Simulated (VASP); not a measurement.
# CrBr2 (C2/m) in VASP: single point with PBEsol

Aim: the single point of CrBr2 with PBEsol.

Everything below comes from runs of VASP 6.6.1. Logs are shortened: lines on timing, memory, paths and dates and some standing lists are left out, and cuts for length are marked.

## (1) The cell of the first run

Symmetry: C2/m, No. 12, monoclinic system. The conventional cell has a = 7.489 Å, b = 3.662 Å, c = 6.507 Å, α = 90.00°, β = 96.41°, γ = 90.00°. Within 3.4 Å of Cr (site symmetry 2/m) lie 6 Br at 2.55 to 3.20 Å. Br (site symmetry m) has 3 Cr at 2.55 to 3.20 Å and 3 Br at 3.54 to 3.66 Å within 3.7 Å.

## (2) Single point, PBEsol, collinear spin, ferromagnetic start

Contents of INCAR:

```
PREC = Accurate
ENCUT = 520
EDIFF = 1E-7
ISMEAR = -1
SIGMA = 0.05
LREAL = F
LASPH = T
NELM = 150
ALGO = Normal
ISIF = 2
LWAVE = F
LCHARG = F
ISPIN = 2
MAGMOM = 3 3 0 0 0 0
LORBIT = 11
LMAXMIX = 4
GGA = PS
NBANDS = 39
KPAR = 4
```

Contents of KPOINTS:

```
regular mesh
0
Gamma
  7 7 4
```

Contents of POSCAR:

```
CrBr2
1.0
    0.0000000000     -3.6621100000      0.0000000000
   -3.0178220000      1.8310550000     -6.4659460000
    7.4893380000      0.0000000000      0.0000000000
Cr Br
2 4
Direct
    0.0000000000      0.0000000000      0.0000000000
    0.5000000000      0.0000000000      0.5000000000
    0.8833860000      0.7667720000      0.5291600000
    0.3833860000      0.7667720000      0.0291600000
    0.6166140000      0.2332280000      0.9708400000
    0.1166140000      0.2332280000      0.4708400000
```

Potentials or basis: VASP PAW PBE potentials, release 64 (Cr_pv, Br).

The run is started by

```console
$ cat potpaw_PBE.64/Cr_pv/POTCAR potpaw_PBE.64/Br/POTCAR > POTCAR
$ mpirun -np 4 vasp_std > vasp.out
```

OUTCAR:

```text
PREC = Accurate
   ENCUT = 520
   EDIFF = 1E-7
   ISMEAR = -1
   LREAL = F
   LASPH = T
   NELM = 150
   ISIF = 2
   ISPIN = 2
   LORBIT = 11
   GGA = PS

 ion  position               nearest neighbor table
   1  0.000  0.000  0.000-   5 2.55   4 2.55   5 2.55   4 2.55
   2  0.500  0.000  0.500-   6 2.55   3 2.55   6 2.55   3 2.55
   3  0.883  0.767  0.529-   2 2.55   2 2.55
   4  0.383  0.767  0.029-   1 2.55   1 2.55
   5  0.617  0.233  0.971-   1 2.55   1 2.55
   6  0.117  0.233  0.471-   2 2.55   2 2.55

  LATTYP: Found a base centered monoclinic cell.
 ALAT       =    14.2710486368
 B/A-ratio  =     0.2566111358
 C/A-ratio  =     0.5247924095
 COS(beta)  =    -0.4229292572

  Lattice vectors:

 A1 = (  -3.0178220000,  -1.8310550000,  -6.4659460000)
 A2 = (  -3.0178220000,   1.8310550000,  -6.4659460000)
 A3 = (   7.4893380000,   0.0000000000,   0.0000000000)

Analysis of symmetry for initial positions (statically):
=====================================================================
 Subroutine PRICEL returns following result:

  LATTYP: Found a base centered monoclinic cell.
 ALAT       =     7.4893380000
 B/A-ratio  =     0.4889764623
 C/A-ratio  =     0.8687911734
 COS(beta)  =    -0.1117079729
[... 12 lines left out ...]
 Subroutine GETGRP returns: Found  4 space group operations
 (whereof  4 operations were pure point group operations)
 out of a pool of  4 trial point group operations.

The static configuration has the point symmetry C_2h.

Analysis of symmetry for dynamics (positions and initial velocities):
=====================================================================
 Subroutine PRICEL returns following result:

  LATTYP: Found a base centered monoclinic cell.
 ALAT       =     7.4893380000
 B/A-ratio  =     0.4889764623
 C/A-ratio  =     0.8687911734
 COS(beta)  =    -0.1117079729
[... 12 lines left out ...]
 Subroutine GETGRP returns: Found  4 space group operations
 (whereof  4 operations were pure point group operations)
 out of a pool of  4 trial point group operations.

The dynamic configuration has the point symmetry C_2h.

Analysis of structural, dynamic, and magnetic symmetry:
=====================================================================
 Subroutine PRICEL returns following result:

  LATTYP: Found a base centered monoclinic cell.
 ALAT       =     7.4893380000
 B/A-ratio  =     0.4889764623
 C/A-ratio  =     0.8687911734
 COS(beta)  =    -0.1117079729
[... 12 lines left out ...]
 Subroutine GETGRP returns: Found  4 space group operations
 (whereof  4 operations were pure point group operations)
 out of a pool of  4 trial point group operations.

The overall configuration has the point symmetry C_2h.

 Subroutine INISYM returns: Found  4 space group operations
 (whereof  4 operations are pure point group operations),
 and found     2 'primitive' translations

----------------------------------------------------------------------------------------

                                     Primitive cell

  volume of cell :      88.6700

  direct lattice vectors                    reciprocal lattice vectors
    -3.744669000 -1.831055000  0.000000000    -0.133523150 -0.273066620 -0.015009544
    -3.744669000  1.831055000  0.000000000    -0.133523150  0.273066620 -0.015009544
     0.726847000  0.000000000 -6.465946000     0.000000000  0.000000000 -0.154656411

  length of vectors
     4.168369985  4.168369985  6.506670749     0.304333858  0.304333858  0.154656411

  position of ions in fractional coordinates (direct lattice)
     0.000000000  0.000000000  0.000000000
     0.354226000  0.354226000  0.766772000
     0.645774000  0.645774000  0.233228000

  ion indices of the primitive-cell ions
   primitive index   ion index
                 1           1
                 2           4
                 3           5

----------------------------------------------------------------------------------------

 KPOINTS: regular mesh

Automatic generation of k-mesh.
 Grid dimensions read from file:
[... 23 lines left out ...]
  0.142857  0.000000  0.000000      4.000000
  0.285714  0.000000  0.000000      4.000000
  0.428571  0.000000  0.000000      4.000000
  0.000000  0.142857  0.000000      2.000000
  0.142857  0.142857  0.000000      4.000000
[... 16 lines left out ...]
 -0.142857  0.000000  0.250000      4.000000
  0.000000  0.142857  0.250000      2.000000
 [... further k-points ...]
   k-points           NKPTS =     60   k-points in BZ     NKDIM =     60   number of bands    NBANDS=     39
   number of dos      NEDOS =    301   number of ions     NIONS =      6
   total plane-waves  NPLWV =  87808
   dimension x,y,z NGX =    28 NGY =   56 NGZ =   56
   dimension x,y,z NGXF=    56 NGYF=  112 NGZF=  112
   ions per type =               2   4
   NGX,Y,Z   is equivalent  to a cutoff of  12.71, 12.64, 12.43 a.u.
   NGXF,Y,Z  is equivalent  to a cutoff of  25.42, 25.28, 24.86 a.u.
 SYSTEM =  unknown system
   PREC   = accura    normal or accurate (medium, high low for compatibility)
   ISTART =      0    job   : 0-new  1-cont  2-samecut
   ICHARG =      2    charge: 1-file 2-atom 10-const
   ISPIN  =      2    spin polarized calculation?
   LNONCOLLINEAR =      F non collinear calculations
   LSORBIT =      F    spin-orbit coupling
   LASPH  =      T    aspherical Exc in radial PAW
   ENCUT  =  520.0 eV  38.22 Ry    6.18 a.u.   6.81 13.70 13.93*2*pi/ulx,y,z
   NELM   =    150;   NELMIN=  2; NELMDL= -5     # of ELM steps
   EDIFF  = 0.1E-06   stopping-criterion for ELM
   LREAL  =      F    real-space projection
   EDIFFG = 0.1E-05   stopping-criterion for IOM
   NSW    =      0    number of steps for IOM
   IBRION =     -1    ionic relax: 0-MD 1-quasi-New 2-CG
   NFREE  =      0    steps in history (QN), initial steepest desc. (CG)
   ISIF   =      2    stress and relaxation
   ISYM   =      2    0-nonsym 1-usesym 2-fastsym
   POTIM  = 0.5000    time-step for ionic-motion
   TEBEG  =    0.0;   TEEND  =   0.0 temperature during run
   PSTRESS=    0.0 pullay stress
   NELECT =      52.0000    total number of electrons
   NUPDOWN=      -1.0000    fix difference up-down
   EMIN   =  10.00;   EMAX   =-10.00  energy-range for DOS
   EFERMI =   0.00;   METHOD = LEGACY
   ISMEAR =    -1;   SIGMA  =   0.05  broadening in eV -4-tet -1-fermi 0-gaus
   EFERMI_NEDOS =   21; number of points for ismear=-14 and -15
   IALGO  =     38    algorithm
   IMIX   =      4    mixing-type and parameters
     AMIX     =   0.40;   BMIX     =  1.00
     AMIX_MAG =   1.60;   BMIX_MAG =  1.00
  volume/ion in A,a.u.               =      29.56       199.46
  Fermi-wavevector in a.u.,A,eV,Ry     =   1.087611  2.055287 16.094304  1.182898
  Thomas-Fermi vector in A             =   2.223774
   LORBIT       =     11    0 simple, 1 ext, 2 COOP (PROOUT), +10 PAW based schemes
   GGA     = PS    functional components
   LHFCALC =     F    Hartree Fock is set to
   AEXX    =    0.0000 exact exchange contribution
   IVDW    =     0    specifies the selected vdW correction
   LEPSILON=     F    determine dielectric tensor
   LRPA    =     F    only Hartree local field effects (RPA)
 spin polarized calculation
  energy-cutoff  :      520.00
  volume of cell :      177.34
 maximum number of plane-waves:      4796
   NGX = 13   NGY = 27   NGZ = 27

 number of electron      52.0000012 magnetization       8.0000022

 Free energy of the ion-electron system (eV)
  ---------------------------------------------------
  ext. energy  EPLUGINS =         0.00000000
  ---------------------------------------------------
  free energy    TOTEN  =       -31.04487246 eV

  energy without entropy =      -31.04372156  energy(sigma->0) =      -31.04429701

 E-fermi :   2.2540     XC(G=0):  -8.4407

 val. band max:        2.0358116429   @ k =   0.0000   0.0000   0.0000
 cond. band min:       2.4713304097   @ k =   0.2857   0.2857   0.0000
 fundamental gap:      0.4355187668
 Fermi energy:         2.2540277307

 spin component 1

 k-point     1 :       0.0000    0.0000    0.0000
  band No.  band energies     occupation
      1     -41.9808      1.00000
      2     -41.9803      1.00000
      3     -41.9785      1.00000
      4     -41.9781      1.00000
      5     -41.6119      1.00000
      6     -41.6102      1.00000
[... 973 lines left out ...]
     37       7.9969      0.00000
     38       8.1940      0.00000

 [... further k-points ...]

 spin component 2

 k-point     1 :       0.0000    0.0000    0.0000
  band No.  band energies     occupation
      1     -38.5301      1.00000
      2     -38.5296      1.00000
      3     -38.5245      1.00000
      4     -38.5238      1.00000
      5     -37.5823      1.00000
      6     -37.5800      1.00000
[... 973 lines left out ...]
     37       8.6743      0.00000
     38       8.7383      0.00000

 [... further k-points ...]

 [bands above 38 left out]

------------------------ aborting loop because EDIFF is reached ----------------------------------------

  FORCE on cell =-STRESS in cart. coord.  units (eV):
  Direction    XX          YY          ZZ          XY          YZ          ZX
  --------------------------------------------------------------------------------------
  -------------------------------------------------------------------------------------
  Total       -2.0441361     -3.4086794     -2.2862358      0.0000000      0.0000000     -0.6740514
  in kB      -18.4677289    -30.7956835    -20.6549773      0.0000000      0.0000000     -6.0897118
  external PRESSURE =     -23.3061299 kB  Pullay stress =       0.0000000 kB

 VOLUME and BASIS-vectors are now :
 -----------------------------------------------------------------------------
  energy-cutoff  :      520.00
  volume of cell :      177.34
      direct lattice vectors                 reciprocal lattice vectors
     0.000000000 -3.662110000  0.000000000     0.000000000 -0.273066620 -0.077328205
    -3.017822000  1.831055000 -6.465946000     0.000000000  0.000000000 -0.154656411
     7.489338000  0.000000000  0.000000000     0.133523150  0.000000000 -0.062318661

 POSITION                                       TOTAL-FORCE (eV/Angst)
 -----------------------------------------------------------------------------------
      0.00000      0.00000      0.00000        -0.000000     -0.000000      0.000000
      3.74467     -1.83106      0.00000        -0.000000     -0.000000     -0.000000
      1.64908     -1.83106     -4.95791        -0.108929      0.000000     -0.368473
     -2.09559      0.00000     -4.95791        -0.108929      0.000000     -0.368473
      6.56711     -1.83105     -1.50804         0.108929      0.000000      0.368473
      2.82244      0.00000     -1.50804         0.108929      0.000000      0.368473
 -----------------------------------------------------------------------------------
    total drift:                                0.000000      0.000000     -0.000000

  FREE ENERGIE OF THE ION-ELECTRON SYSTEM (eV)
  ---------------------------------------------------
  free  energy   TOTEN  =       -31.0448724571 eV

  energy  without entropy=      -31.0437215566  energy(sigma->0) =      -31.04429701

 total charge

# of ion       s       p       d       tot
------------------------------------------
    1        0.218   6.151   4.112  10.481
    2        0.218   6.151   4.112  10.481
    3        1.603   3.223   0.021   4.847
    4        1.603   3.223   0.021   4.847
    5        1.603   3.223   0.021   4.847
    6        1.603   3.223   0.021   4.847
--------------------------------------------------
tot          6.849  25.195   8.305  40.349

 magnetization (x)

# of ion       s       p       d       tot
------------------------------------------
    1        0.063   0.025   3.597   3.686
    2        0.063   0.025   3.597   3.686
    3        0.001  -0.036   0.009  -0.026
    4        0.001  -0.036   0.009  -0.026
    5        0.001  -0.036   0.009  -0.026
    6        0.001  -0.036   0.009  -0.026
--------------------------------------------------
tot          0.129  -0.095   7.232   7.266
```

Wall time 4.3 min (4 MPI ranks of AMD EPYC 7R13 (Zen 3), shared host); peak memory 0.71 GiB.

Results:

```yaml
Free_energy: -31.0449 eV
Pressure: -2.3 GPa
Largest_force: 0.384 eV/Å
Band_gap_on_the_k_mesh: 0.44 eV
Net_moment: 8.00 μB per cell
Site_moments: Cr +3.69; Br -0.03 μB
Valence_electrons_inside_the_program's_atomic_spheres: Cr 10.48; Br 4.85
```

Forces in eV/Å, atoms in the order of the input:
```
Cr   0.000  0.000  0.000
Cr   0.000  0.000  0.000
Br  -0.109  0.000 -0.368
Br  -0.109  0.000 -0.368
Br   0.109  0.000  0.368
Br   0.109  0.000  0.368
```

Stress tensor (GPa, compression positive):
```
-1.85  0.00 -0.61
 0.00 -3.08  0.00
-0.61  0.00 -2.07
```

Caveat: the PAW data sets were made with another functional, which shifts forces and pressure a little; this functional lacks dispersion, which binds layers or chains, so the pressure and a relaxed spacing across them are unreliable. A k mesh can miss the band edges.
